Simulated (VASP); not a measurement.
# InP (F-43m) in VASP: single point with PBE0

Aim: the single point of InP with PBE0.

Program: VASP 6.6.1. These are calculated values, not measurements. Logs are shortened: lines on timing, memory, paths and dates and some standing lists are left out, and cuts for length are marked.

## (1) The cell of the first run

The structure is cubic, space group F-43m (No. 216). The conventional cell has a = 5.869 Å, b = 5.869 Å, c = 5.869 Å, α = 90.00°, β = 90.00°, γ = 90.00°. In (site symmetry -43m) has 4 P at 2.54 Å within 3.4 Å. P (site symmetry -43m) has 4 In at 2.54 Å within 3.4 Å.

## (2) Single point, PBE0

Contents of POSCAR:

```
InP
1.0
    0.0000000000      2.9343500000      2.9343500000
    2.9343500000      0.0000000000      2.9343500000
    2.9343500000      2.9343500000      0.0000000000
In P
1 1
Direct
    0.0000000000      0.0000000000      0.0000000000
    0.2500000000      0.2500000000      0.2500000000
```

Contents of INCAR.step1:

```
SYSTEM = InP
PREC = Accurate
ENCUT = 520
EDIFF = 1E-5
ISMEAR = 0
SIGMA = 0.01
LREAL = .False.
LASPH = .True.
NELM = 80
ALGO = Normal
ISIF = 2
LWAVE = .True.
LCHARG = .False.
GGA = PE
NBANDS = 16
LUSENCCL = .False.
```

Contents of INCAR.step2:

```
SYSTEM = InP
PREC = Accurate
ENCUT = 520
EDIFF = 1E-7
ISMEAR = 0
SIGMA = 0.01
LREAL = .False.
LASPH = .True.
NELM = 80
ALGO = Normal
ISIF = 2
LWAVE = .False.
LCHARG = .False.
GGA = PE
LHFCALC = .True.
AEXX = 0.25
PRECFOCK = Normal
ISTART = 1
NBANDS = 16
LUSENCCL = .False.
```

Contents of KPOINTS:

```
regular mesh
0
Gamma
  4 4 4
  0 0 0
```

Potentials or basis: VASP PAW PBE potentials, release 64 (In_d, P).

Command:

```console
cat potpaw_PBE.64/In_d/POTCAR potpaw_PBE.64/P/POTCAR > POTCAR
cp INCAR.step1 INCAR
mpirun -np 1 vasp_std > vasp.out
cp INCAR.step2 INCAR
mpirun -np 1 vasp_std > vasp.out
```

OUTCAR:

```text
SYSTEM = InP
   PREC = Accurate
   ENCUT = 520
   EDIFF = 1E-7
   ISMEAR = 0
   LREAL = .False.
   LASPH = .True.
   NELM = 80
   ISIF = 2
   GGA = PE
   LHFCALC = .True.
   AEXX = 0.25
   PRECFOCK = Normal
   ISTART = 1

 ion  position               nearest neighbor table
   1  0.000  0.000  0.000-   2 2.54   2 2.54   2 2.54   2 2.54
   2  0.250  0.250  0.250-   1 2.54   1 2.54   1 2.54   1 2.54

  LATTYP: Found a face centered cubic cell.
 ALAT       =     5.8687000000

  Lattice vectors:

 A1 = (   0.0000000000,   2.9343500000,   2.9343500000)
 A2 = (   2.9343500000,   0.0000000000,   2.9343500000)
 A3 = (   2.9343500000,   2.9343500000,   0.0000000000)

Analysis of symmetry for initial positions (statically):
=====================================================================
 Subroutine PRICEL returns:
 Original cell was already a primitive cell.

 Routine SETGRP: Setting up the symmetry group for a
 face centered cubic supercell.

 Subroutine GETGRP returns: Found 24 space group operations
 (whereof 24 operations were pure point group operations)
 out of a pool of 48 trial point group operations.

The static configuration has the point symmetry T_d .

Analysis of symmetry for dynamics (positions and initial velocities):
=====================================================================
 Subroutine PRICEL returns:
 Original cell was already a primitive cell.

 Routine SETGRP: Setting up the symmetry group for a
 face centered cubic supercell.

 Subroutine GETGRP returns: Found 24 space group operations
 (whereof 24 operations were pure point group operations)
 out of a pool of 48 trial point group operations.

The dynamic configuration has the point symmetry T_d .

 Subroutine INISYM returns: Found 24 space group operations
 (whereof 24 operations are pure point group operations),
 and found     1 'primitive' translations

----------------------------------------------------------------------------------------

                                     Primitive cell

  volume of cell :      50.5319

  direct lattice vectors                    reciprocal lattice vectors
     0.000000000  2.934350000  2.934350000    -0.170395488  0.170395488  0.170395488
     2.934350000  0.000000000  2.934350000     0.170395488 -0.170395488  0.170395488
     2.934350000  2.934350000  0.000000000     0.170395488  0.170395488 -0.170395488

  length of vectors
     4.149797567  4.149797567  4.149797567     0.295133642  0.295133642  0.295133642

  position of ions in fractional coordinates (direct lattice)
     0.000000000  0.000000000  0.000000000
     0.250000000  0.250000000  0.250000000

  ion indices of the primitive-cell ions
   primitive index   ion index
                 1           1
                 2           2

----------------------------------------------------------------------------------------

 KPOINTS: regular mesh

Automatic generation of k-mesh.
 Grid dimensions read from file:
 generate k-points for:    4    4    4

 Generating k-lattice:

  Cartesian coordinates                     Fractional coordinates (reciprocal lattice)
    -0.042598872  0.042598872  0.042598872     0.250000000  0.000000000  0.000000000
     0.042598872 -0.042598872  0.042598872     0.000000000  0.250000000  0.000000000
     0.042598872  0.042598872 -0.042598872     0.000000000  0.000000000  0.250000000

  Length of vectors
     0.073783411  0.073783411  0.073783411

  Shift w.r.t. Gamma in fractional coordinates (k-lattice)
     0.000000000  0.000000000  0.000000000

 Subroutine IBZKPT returns following result:
 ===========================================

 Found      8 irreducible k-points:

 Following reciprocal coordinates:
            Coordinates               Weight
  0.000000  0.000000  0.000000      1.000000
  0.250000  0.000000  0.000000      8.000000
  0.500000  0.000000  0.000000      4.000000
  0.250000  0.250000  0.000000      6.000000
  0.500000  0.250000  0.000000     24.000000
 -0.250000  0.250000  0.000000     12.000000
  0.500000  0.500000  0.000000      3.000000
 -0.250000  0.500000  0.250000      6.000000
   k-points           NKPTS =      8   k-points in BZ     NKDIM =     64   number of bands    NBANDS=     16
   number of dos      NEDOS =    301   number of ions     NIONS =      2
   total plane-waves  NPLWV =  32768
   dimension x,y,z NGX =    32 NGY =   32 NGZ =   32
   dimension x,y,z NGXF=    64 NGYF=   64 NGZF=   64
   ions per type =               1   1
   NGX,Y,Z   is equivalent  to a cutoff of  12.82, 12.82, 12.82 a.u.
   NGXF,Y,Z  is equivalent  to a cutoff of  25.64, 25.64, 25.64 a.u.
 SYSTEM =  InP
   PREC   = accura    normal or accurate (medium, high low for compatibility)
   ISTART =      1    job   : 0-new  1-cont  2-samecut
   ICHARG =      0    charge: 1-file 2-atom 10-const
   ISPIN  =      1    spin polarized calculation?
   LNONCOLLINEAR =      F non collinear calculations
   LSORBIT =      F    spin-orbit coupling
   LASPH  =      T    aspherical Exc in radial PAW
   ENCUT  =  520.0 eV  38.22 Ry    6.18 a.u.   7.72  7.72  7.72*2*pi/ulx,y,z
   NELM   =     80;   NELMIN=  2; NELMDL=  0     # of ELM steps
   EDIFF  = 0.1E-06   stopping-criterion for ELM
   LREAL  =      F    real-space projection
   EDIFFG = 0.1E-05   stopping-criterion for IOM
   NSW    =      0    number of steps for IOM
   IBRION =     -1    ionic relax: 0-MD 1-quasi-New 2-CG
   NFREE  =      0    steps in history (QN), initial steepest desc. (CG)
   ISIF   =      2    stress and relaxation
   ISYM   =      3    0-nonsym 1-usesym 2-fastsym
   POTIM  = 0.5000    time-step for ionic-motion
   TEBEG  =    0.0;   TEEND  =   0.0 temperature during run
   PSTRESS=    0.0 pullay stress
   NELECT =      18.0000    total number of electrons
   NUPDOWN=      -1.0000    fix difference up-down
   EMIN   =  10.00;   EMAX   =-10.00  energy-range for DOS
   EFERMI =   0.00;   METHOD = LEGACY
   ISMEAR =     0;   SIGMA  =   0.01  broadening in eV -4-tet -1-fermi 0-gaus
   EFERMI_NEDOS =   21; number of points for ismear=-14 and -15
   IALGO  =     38    algorithm
   IMIX   =      1    mixing-type and parameters
     AMIX     =   0.40;   BMIX     =  1.00
     AMIX_MAG =   1.60;   BMIX_MAG =  1.00
  volume/ion in A,a.u.               =      25.27       170.50
  Fermi-wavevector in a.u.,A,eV,Ry     =   1.160496  2.193020 18.323668  1.346752
  Thomas-Fermi vector in A             =   2.297078
   LORBIT       =      0    0 simple, 1 ext, 2 COOP (PROOUT), +10 PAW based schemes
   GGA     = PE    functional components
   LHFCALC =     T    Hartree Fock is set to
   PRECFOCK=normal    Normal, Fast or Accurate (Low or Medium for compatibility)
   ENCUT4O =  -1.0   cutoff for four orbital integrals eV
   NKREDX  =     1    reduce k-point grid by
   NKREDY  =     1    reduce k-point grid by
   NKREDZ  =     1    reduce k-point grid by
   AEXX    =    0.2500 exact exchange contribution
   HFSCREEN=    0.0000 screening length (either q_TF or 0.3 A-1)
   HFSCREENC=   0.0000 screening length for correlation (either q_TF or 0.3 A-1)
   ENCUTFOCK=  -1.0 apply spherical cutoff to Coloumb kernel
   IVDW    =     0    specifies the selected vdW correction
   LEPSILON=     F    determine dielectric tensor
   LRPA    =     F    only Hartree local field effects (RPA)
 non-spin polarized calculation
 Gauss-broadening in eV      SIGMA  =   0.01
  energy-cutoff  :      520.00
  volume of cell :       50.53
 maximum number of plane-waves:      1380
 NGX is ok and might be reduce to    32
  NGX = 24; NGY = 24; NGZ = 24

 number of electron      18.0000006 magnetization

 Free energy of the ion-electron system (eV)
  ---------------------------------------------------
  ext. energy  EPLUGINS =         0.00000000
  ---------------------------------------------------
  free energy    TOTEN  =       -10.83911341 eV

  energy without entropy =      -10.83911341  energy(sigma->0) =      -10.83911341

 E-fermi :   4.4284     XC(G=0):  -7.3235

 val. band max:        4.3621913902   @ k =   0.0000   0.0000   0.0000
 cond. band min:       6.5861913686   @ k =   0.0000   0.0000   0.0000
 fundamental gap:      2.2239999783
 Fermi energy:         4.4284449387

 k-point     1 :       0.0000    0.0000    0.0000
  band No.  band energies     occupation
      1     -11.5761      2.00000
      2     -11.5761      2.00000
      3     -11.5761      2.00000
      4     -11.4165      2.00000
      5     -11.4165      2.00000
      6      -8.3974      2.00000
[... 8 lines left out ...]
     15      15.6226      0.00000
     16      15.6226      0.00000

 k-point     2 :       0.2500    0.0000    0.0000
  band No.  band energies     occupation
      1     -11.6339      2.00000
      2     -11.5526      2.00000
      3     -11.5526      2.00000
      4     -11.4143      2.00000
      5     -11.4143      2.00000
      6      -7.6646      2.00000
[... 8 lines left out ...]
     15      14.6723      0.00000
     16      15.1465      0.00000

 k-point     3 :       0.5000    0.0000    0.0000
  band No.  band energies     occupation
      1     -11.6877      2.00000
      2     -11.5363      2.00000
      3     -11.5363      2.00000
      4     -11.4045      2.00000
      5     -11.4045      2.00000
      6      -6.5295      2.00000
[... 8 lines left out ...]
     15      16.9608      0.00000
     16      16.9608      0.00000

 k-point     4 :       0.2500    0.2500    0.0000
  band No.  band energies     occupation
      1     -11.6739      2.00000
      2     -11.5249      2.00000
      3     -11.5249      2.00000
      4     -11.4393      2.00000
      5     -11.4001      2.00000
      6      -7.4215      2.00000
[... 8 lines left out ...]
     15      16.2228      0.00000
     16      18.3487      0.00000

 k-point     5 :       0.5000    0.2500    0.0000
  band No.  band energies     occupation
      1     -11.7123      2.00000
      2     -11.5129      2.00000
      3     -11.5014      2.00000
      4     -11.4367      2.00000
      5     -11.3969      2.00000
      6      -6.2459      2.00000
[... 8 lines left out ...]
     15      17.1075      0.00000
     16      18.3491      0.00000

 k-point     6 :      -0.2500    0.2500    0.0000
  band No.  band energies     occupation
      1     -11.6836      2.00000
      2     -11.5288      2.00000
      3     -11.5227      2.00000
      4     -11.4182      2.00000
      5     -11.4123      2.00000
      6      -6.6682      2.00000
[... 8 lines left out ...]
     15      16.6586      0.00000
     16      18.2094      0.00000

 k-point     7 :       0.5000    0.5000    0.0000
  band No.  band energies     occupation
      1     -11.7551      2.00000
      2     -11.4713      2.00000
      3     -11.4713      2.00000
      4     -11.4670      2.00000
      5     -11.3836      2.00000
      6      -5.8164      2.00000
[... 8 lines left out ...]
     15      17.1193      0.00000
     16      18.1300      0.00000

 k-point     8 :      -0.2500    0.5000    0.2500
  band No.  band energies     occupation
      1     -11.7218      2.00000
      2     -11.5147      2.00000
      3     -11.4793      2.00000
      4     -11.4374      2.00000
      5     -11.4028      2.00000
      6      -5.7355      2.00000
[... 8 lines left out ...]
     15      17.7036      0.00000
     16      18.2954      0.00000

------------------------ aborting loop because EDIFF is reached ----------------------------------------

  FORCE on cell =-STRESS in cart. coord.  units (eV):
  Direction    XX          YY          ZZ          XY          YZ          ZX
  --------------------------------------------------------------------------------------
  -------------------------------------------------------------------------------------
  Total        0.3098214      0.3098214      0.3098214      0.0000000      0.0000000      0.0000000
  in kB        9.8232754      9.8232754      9.8232754      0.0000000      0.0000000      0.0000000
  external PRESSURE =       9.8232754 kB  Pullay stress =       0.0000000 kB

 VOLUME and BASIS-vectors are now :
 -----------------------------------------------------------------------------
  energy-cutoff  :      520.00
  volume of cell :       50.53
      direct lattice vectors                 reciprocal lattice vectors
     0.000000000  2.934350000  2.934350000    -0.170395488  0.170395488  0.170395488
     2.934350000  0.000000000  2.934350000     0.170395488 -0.170395488  0.170395488
     2.934350000  2.934350000  0.000000000     0.170395488  0.170395488 -0.170395488

 POSITION                                       TOTAL-FORCE (eV/Angst)
 -----------------------------------------------------------------------------------
      0.00000      0.00000      0.00000        -0.000000     -0.000000     -0.000000
      1.46717      1.46717      1.46717         0.000000      0.000000      0.000000
 -----------------------------------------------------------------------------------
    total drift:                                0.000049      0.000070      0.000037

  FREE ENERGIE OF THE ION-ELECTRON SYSTEM (eV)
  ---------------------------------------------------
  free  energy   TOTEN  =       -10.8391134124 eV

  energy  without entropy=      -10.8391134124  energy(sigma->0) =      -10.83911341
```

It took 2 min on 1 × NVIDIA H100 80GB with 1 thread of AMD EPYC 7R13 (Zen 3), shared host; peak memory 1.3 GiB.

What came out:

```yaml
Free_energy: -10.8391 eV
Pressure: 1.0 GPa
Band_gap_on_the_k_mesh: 2.22 eV, direct
```

Levels at points of the mesh, in eV from the valence-band top:
| k point | band 6 | band 7 | band 8 | band 9 | band 10 | band 11 | band 12 | band 13 |
| --- | --- | --- | --- | --- | --- | --- | --- | --- |
| (0.00, 0.00, 0.00) | -12.76 | 0.00 | 0.00 | 0.00 | 2.22 | 5.66 | 5.66 | 5.66 |
| (0.50, 0.00, 0.00) | -10.89 | -6.28 | -1.06 | -1.06 | 2.99 | 6.40 | 6.40 | 8.76 |
| (0.50, 0.50, 0.00) | -10.18 | -6.28 | -2.55 | -2.55 | 3.09 | 3.73 | 11.17 | 11.65 |

Caveat: the k points lie up to 0.46 Å⁻¹ apart; the PAW data sets were made with another functional, which shifts forces and pressure a little; spin-orbit coupling is left out, which moves the levels of the heavy elements.
